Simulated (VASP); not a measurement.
# Sb2Ru: cell size against the level of theory, part 3 of 3

Aim: relax Sb2Ru at several levels and hold each cell against experiment. The start is a cell from a database of measured crystal structures.

VASP 6.6.1, plane waves and PAW; the level of theory is named at each step.

So far. Step 4 (Relaxation with r2SCAN): It ends at 21.50 Å³/atom, +2.1 % from the start, with 0.00 GPa left. The conventional cell has a = 5.977, b = 6.714 and c = 3.214 Å. Step 5 (Relaxation with r2SCAN + rVV10): It ends at 21.33 Å³/atom, +1.4 % from the start, with -0.02 GPa left. The conventional cell has a = 5.967, b = 6.700 and c = 3.202 Å. Against plain r2SCAN, the dispersion term moves a by -0.2 %, b by -0.2 % and c by -0.4 %.

## 6. Relaxation with vdW-DF-cx

This step: vdW-DF-cx; plane waves and PAW (Sb, Ru_pv) (VASP 6.6.1).

vdW-DF-cx takes its exchange from the same plasmon model as its correlation.

File INCAR:

```
SYSTEM = Sb2Ru
PREC = Accurate
ENCUT = 520
EDIFF = 1E-06
NELM = 100
ISMEAR = -1
SIGMA = 0.05
LREAL = .FALSE.
ALGO = Normal
GGA = CX
AGGAC = 0
LUSE_VDW = .TRUE.
LASPH = .TRUE.
NBANDS = 30
LORBIT = 11
LWAVE = .FALSE.
LCHARG = .FALSE.
KPAR = 4
IBRION = 2
NSW = 60
ISIF = 3
EDIFFG = -0.01
```

File POSCAR:

```
Sb2Ru
1.0
    5.9514000000      0.0000000000      0.0000000000
    0.0000000000      6.6743000000      0.0000000000
    0.0000000000      0.0000000000      3.1790000000
Sb Ru
4 2
Direct
    0.1812000000      0.3590000000      0.0000000000
    0.8188000000      0.6410000000      0.0000000000
    0.6812000000      0.1410000000      0.5000000000
    0.3188000000      0.8590000000      0.5000000000
    0.0000000000      0.0000000000      0.0000000000
    0.5000000000      0.5000000000      0.5000000000
```

File KPOINTS:

```
Automatic mesh
0
Gamma
5 4 8
0 0 0
```

Potentials, in the order of the species: Sb and Ru_pv (PBE family, release 64).

The run is started by

```
> mpirun -np 4 vasp_std
```

Log:

```text
[banner, memory and clock lines left out]
running    4 mpi-ranks, on    1 nodes
[...]
[... a notice as in an earlier step ...]

 [... a notice as in an earlier step ...]

 LDA part: xc-table for (Slater+PW92), standard interpolation
 POSCAR, INCAR and KPOINTS ok, starting setup
[...]
entering main loop
       N       E                     dE             d eps       ncg     rms          rms(c)
DAV:   1     0.400728868018E+03    0.40073E+03   -0.23179E+04  3164   0.143E+03
DAV:   2    -0.312727679890E+01   -0.40386E+03   -0.38841E+03  3062   0.348E+02
DAV:   3    -0.244578123522E+02   -0.21331E+02   -0.20326E+02  3376   0.749E+01
DAV:   4    -0.249349740531E+02   -0.47716E+00   -0.47582E+00  3078   0.118E+01
[...]
DAV:  11    -0.240995983897E+02   -0.21924E-04   -0.19658E-04  3056   0.882E-02    0.312E-02
DAV:  12    -0.240995946732E+02    0.37165E-05   -0.35311E-05  3154   0.359E-02    0.804E-03
DAV:  13    -0.240995944668E+02    0.20640E-06   -0.42591E-06  2842   0.139E-02
   1 F= -.24099594E+02 E0= -.24098160E+02  d E =-.240996E+02
[... from here on, the cycles between the ionic steps are left out ...]
   2 F= -.24099833E+02 E0= -.24098420E+02  d E =-.238544E-03
   3 F= -.24106034E+02 E0= -.24104611E+02  d E =-.643918E-02
   4 F= -.24108604E+02 E0= -.24107150E+02  d E =-.256988E-02
   5 F= -.24108690E+02 E0= -.24107228E+02  d E =-.265650E-02
   6 F= -.24108793E+02 E0= -.24107351E+02  d E =-.102726E-03
   7 F= -.24108810E+02 E0= -.24107363E+02  d E =-.120133E-03
[...]
reached required accuracy - stopping structural energy minimisation
```

Run time: 5.3 min. Hardware: 4 MPI ranks of Intel Xeon 6975P-C (Granite Rapids), shared host; peak memory 2.5 GiB; 21 min of CPU time.

Parts of OUTCAR (step 6):

```text
  Total       -0.0426804     -0.0138769      0.0352257      0.0000000      0.0000000      0.0000000
  in kB       -0.5372082     -0.1746648      0.4433780      0.0000000      0.0000000      0.0000000
  external PRESSURE =      -0.0894983 kB  Pullay stress =       0.0000000 kB

 POSITION                                       TOTAL-FORCE (eV/Angst)
 -----------------------------------------------------------------------------------
      1.08948      2.38759      0.00000        -0.004218     -0.002509      0.000000
      4.88720      4.29913      0.00000         0.004218      0.002509      0.000000
      4.07782      0.95577      1.59255        -0.004218      0.002509     -0.000000
      1.89886      5.73095      1.59255         0.004218     -0.002509      0.000000
      0.00000      0.00000      0.00000        -0.000000      0.000000      0.000000
      2.98834      3.34336      1.59255         0.000000      0.000000      0.000000
 -----------------------------------------------------------------------------------
    total drift:                                0.000000     -0.000000      0.000000

  FREE ENERGIE OF THE ION-ELECTRON SYSTEM (eV)
  ---------------------------------------------------
  free  energy   TOTEN  =       -24.1088102785 eV

  energy  without entropy=      -24.1059166770  energy(sigma->0) =      -24.10736348

[... 2 parts as in an earlier step ...]

[... 2 further parts left out ...]
[key lines of the parts left out:]
E-fermi :   9.4405
```

It ends at 21.22 Å³/atom, +0.8 % from the start, with -0.01 GPa left. The conventional cell has a = 5.977, b = 6.687 and c = 3.185 Å.

## 7. Relaxation with BLYP + D3(BJ)

This step: BLYP with D3(BJ); plane waves and PAW (Sb, Ru_pv) (VASP 6.6.1).

BLYP comes from molecular chemistry and underbinds dense solids. A dispersion term adds the long-range attraction that semilocal functionals lack. D3 with Becke-Johnson damping keeps a finite attraction at short range.

INCAR: that of step 6 with these lines changed.

```diff
@@ -9,7 +9,14 @@
 ALGO = Normal
-GGA = CX
-AGGAC = 0
-LUSE_VDW = .TRUE.
+GGA = B5
+ALDAX = 1
+AGGAX = 1
+AGGAC = 1
+ALDAC = 0
+IVDW = 12
+VDW_S6 = 1
+VDW_S8 = 2.6996
+VDW_A1 = 0.4298
+VDW_A2 = 4.2359
+NBANDS = 30
 LASPH = .TRUE.
-NBANDS = 30
 LORBIT = 11
```

POSCAR is that of step 6.

KPOINTS is that of step 6.

The run is started by

```
> mpirun -np 4 vasp_std
```

Log:

```text
[banner, memory and clock lines left out]
running    4 mpi-ranks, on    1 nodes
[...]
[... a notice as in an earlier step ...]

 LDA part: xc-table for (Slater(with rela. corr.)+VWN5), standard interpolation
 POSCAR, INCAR and KPOINTS ok, starting setup
[...]
entering main loop
       N       E                     dE             d eps       ncg     rms          rms(c)
DAV:   1     0.397353451787E+03    0.39735E+03   -0.23233E+04  3164   0.143E+03
DAV:   2    -0.890654524915E+01   -0.40626E+03   -0.39101E+03  3078   0.349E+02
DAV:   3    -0.301020283145E+02   -0.21195E+02   -0.20134E+02  3320   0.750E+01
DAV:   4    -0.306036213198E+02   -0.50159E+00   -0.49937E+00  3078   0.120E+01
[...]
DAV:  11    -0.299385893578E+02   -0.37311E-04   -0.15676E-04  3134   0.725E-02    0.299E-02
DAV:  12    -0.299385891304E+02    0.22741E-06   -0.36654E-05  3024   0.341E-02    0.651E-03
DAV:  13    -0.299385894007E+02   -0.27023E-06   -0.43616E-06  2996   0.129E-02
   1 F= -.38061556E+02 E0= -.38060316E+02  d E =-.380616E+02
[... from here on, the cycles between the ionic steps are left out ...]
   2 F= -.38044324E+02 E0= -.38043157E+02  d E =0.172325E-01
   3 F= -.38078333E+02 E0= -.38077130E+02  d E =-.167766E-01
   4 F= -.38078330E+02 E0= -.38077127E+02  d E =-.167736E-01
   5 F= -.38078843E+02 E0= -.38077624E+02  d E =-.513334E-03
   6 F= -.38078846E+02 E0= -.38077623E+02  d E =-.515936E-03
   7 F= -.38078922E+02 E0= -.38077719E+02  d E =-.761646E-04
 trial-energy change:   -0.000076  1 .order   -0.000079   -0.000191    0.000032
 step:   0.7690(harm=  0.7690)  dis= 0.00049  next Energy=   -38.078927 (dE=-0.817E-04)
 reached required accuracy - stopping structural energy minimisation
```

Wall time 2.6 min (4 MPI ranks); peak memory 1.4 GiB.

From OUTCAR (step 7):

```text
 Edisp (eV)   -7.98116

 Edisp (eV)   -7.97451

  Total      -0.01454    -0.03554    -0.04467     0.00000     0.00000     0.00000
  in kB      -0.18113    -0.44268    -0.55644     0.00000     0.00000     0.00000
  external pressure =       -0.39 kB  Pullay stress =        0.00 kB

 POSITION                                       TOTAL-FORCE (eV/Angst)
 -----------------------------------------------------------------------------------
      1.08057      2.40618      0.00000        -0.001063     -0.005917      0.000000
      4.89514      4.30459      3.20764         0.001063      0.005917      0.000000
      4.06842      0.94921      1.60382        -0.001063      0.005917     -0.000000
      1.90729      5.76156      1.60382         0.001063     -0.005917      0.000000
      5.97571      6.71077      0.00000        -0.000000      0.000000      0.000000
      2.98785      3.35538      1.60382        -0.000000      0.000000      0.000000
 -----------------------------------------------------------------------------------
    total drift:                               -0.000000     -0.000000      0.000000

  FREE ENERGIE OF THE ION-ELECTRON SYSTEM (eV)
  ---------------------------------------------------
  free  energy   TOTEN  =       -38.0789219611 eV

  energy  without entropy=      -38.0765152130  energy(sigma->0) =      -38.07771859

[... 2 parts as in an earlier step ...]

[... 2 further parts left out ...]
[key lines of the parts left out:]
E-fermi :   9.9119
```

It ends at 21.44 Å³/atom, +1.9 % from the start, with -0.04 GPa left. The conventional cell has a = 5.976, b = 6.711 and c = 3.208 Å.

## 8. The cells as a table

This step: relaxed cells at several levels; plane waves and PAW (VASP 6.6.1).

No new run; the numbers come from the runs before.

Lengths are those of the conventional cell; cost is the wall time of each run, as given at its step, times its ranks, without the set-up around it. Results by level, by row:

| level | volume (Å³/atom) | change from the start (%) | a (Å) | b (Å) | c (Å) | cost (core minutes) |
| --- | --- | --- | --- | --- | --- | --- |
| LDA | 20.72 | -1.6 | 5.927 | 6.63 | 3.164 | 6.53 |
| PBEsol | 21 | -0.2 | 5.957 | 6.662 | 3.175 | 7.2 |
| r2SCAN | 21.5 | 2.1 | 5.977 | 6.714 | 3.214 | 22.2 |
| r2SCAN + rVV10 | 21.33 | 1.4 | 5.967 | 6.7 | 3.202 | 31.9 |
| vdW-DF-cx | 21.22 | 0.8 | 5.977 | 6.687 | 3.185 | 21.3 |
| BLYP + D3(BJ) | 21.44 | 1.9 | 5.976 | 6.711 | 3.208 | 10.3 |

## 9. What came out

| Property | Result |
| --- | --- |
| volume, LDA | 20.72 Å³/atom |
| volume, PBEsol | 21.00 Å³/atom |
| volume, r2SCAN | 21.50 Å³/atom |
| volume, r2SCAN + rVV10 | 21.33 Å³/atom |
| volume, vdW-DF-cx | 21.22 Å³/atom |
| volume, BLYP + D3(BJ) | 21.44 Å³/atom |

**Reading.** For Sb2Ru the levels give volumes between 20.72 Å³/atom (LDA) and 21.50 Å³/atom (r2SCAN), a spread of 3.8 %, while the cost of the finished runs spans a factor of 4.9. Against the volume of the start, a cell from experiment, PBEsol comes nearest (-0.2 %) and r2SCAN lies farthest (+2.1 %); thermal expansion is in that cell alone. Within 2 % of it: LDA, PBEsol, r2SCAN + rVV10, vdW-DF-cx and BLYP + D3(BJ). The costs hold the number of ionic steps as well as the price of the functional. Against the listed lengths the levels give a from -0.4 % to +0.4 %, b from -0.7 % to +0.6 % and c from -0.5 % to +1.1 %. Adding rVV10 to r2SCAN changes the volume by -0.8 % (a by -0.2 %, b by -0.2 % and c by -0.4 %). Within 0.02 Å all end in space group Pnnm; the runs can't lower the symmetry of the start. Each is a single relaxation on the plane waves of the start cell, so larger changes of volume carry a basis-set error that was not tested here. Zero-point and thermal expansion are not included.

[Lines on the potential files, build, host, timing and source positions are cut from VASP's logs without a mark.]

[Logs are printed without paths, hosts, clocks, repeated set-up lines and the standing remarks that a program may print on its own settings, such as how far it seeks lower states.]

[Hosts, paths, dates, database ids (printed as entryN), source tags and the programs' standing remarks are cut or masked in the printed files.]

[A measured line is paired with the nearest computed mode of its activity, which favours agreement.]

[In band tables of VASP the shares of atoms and orbitals are scaled to a sum of 1 inside the atoms' spheres.]
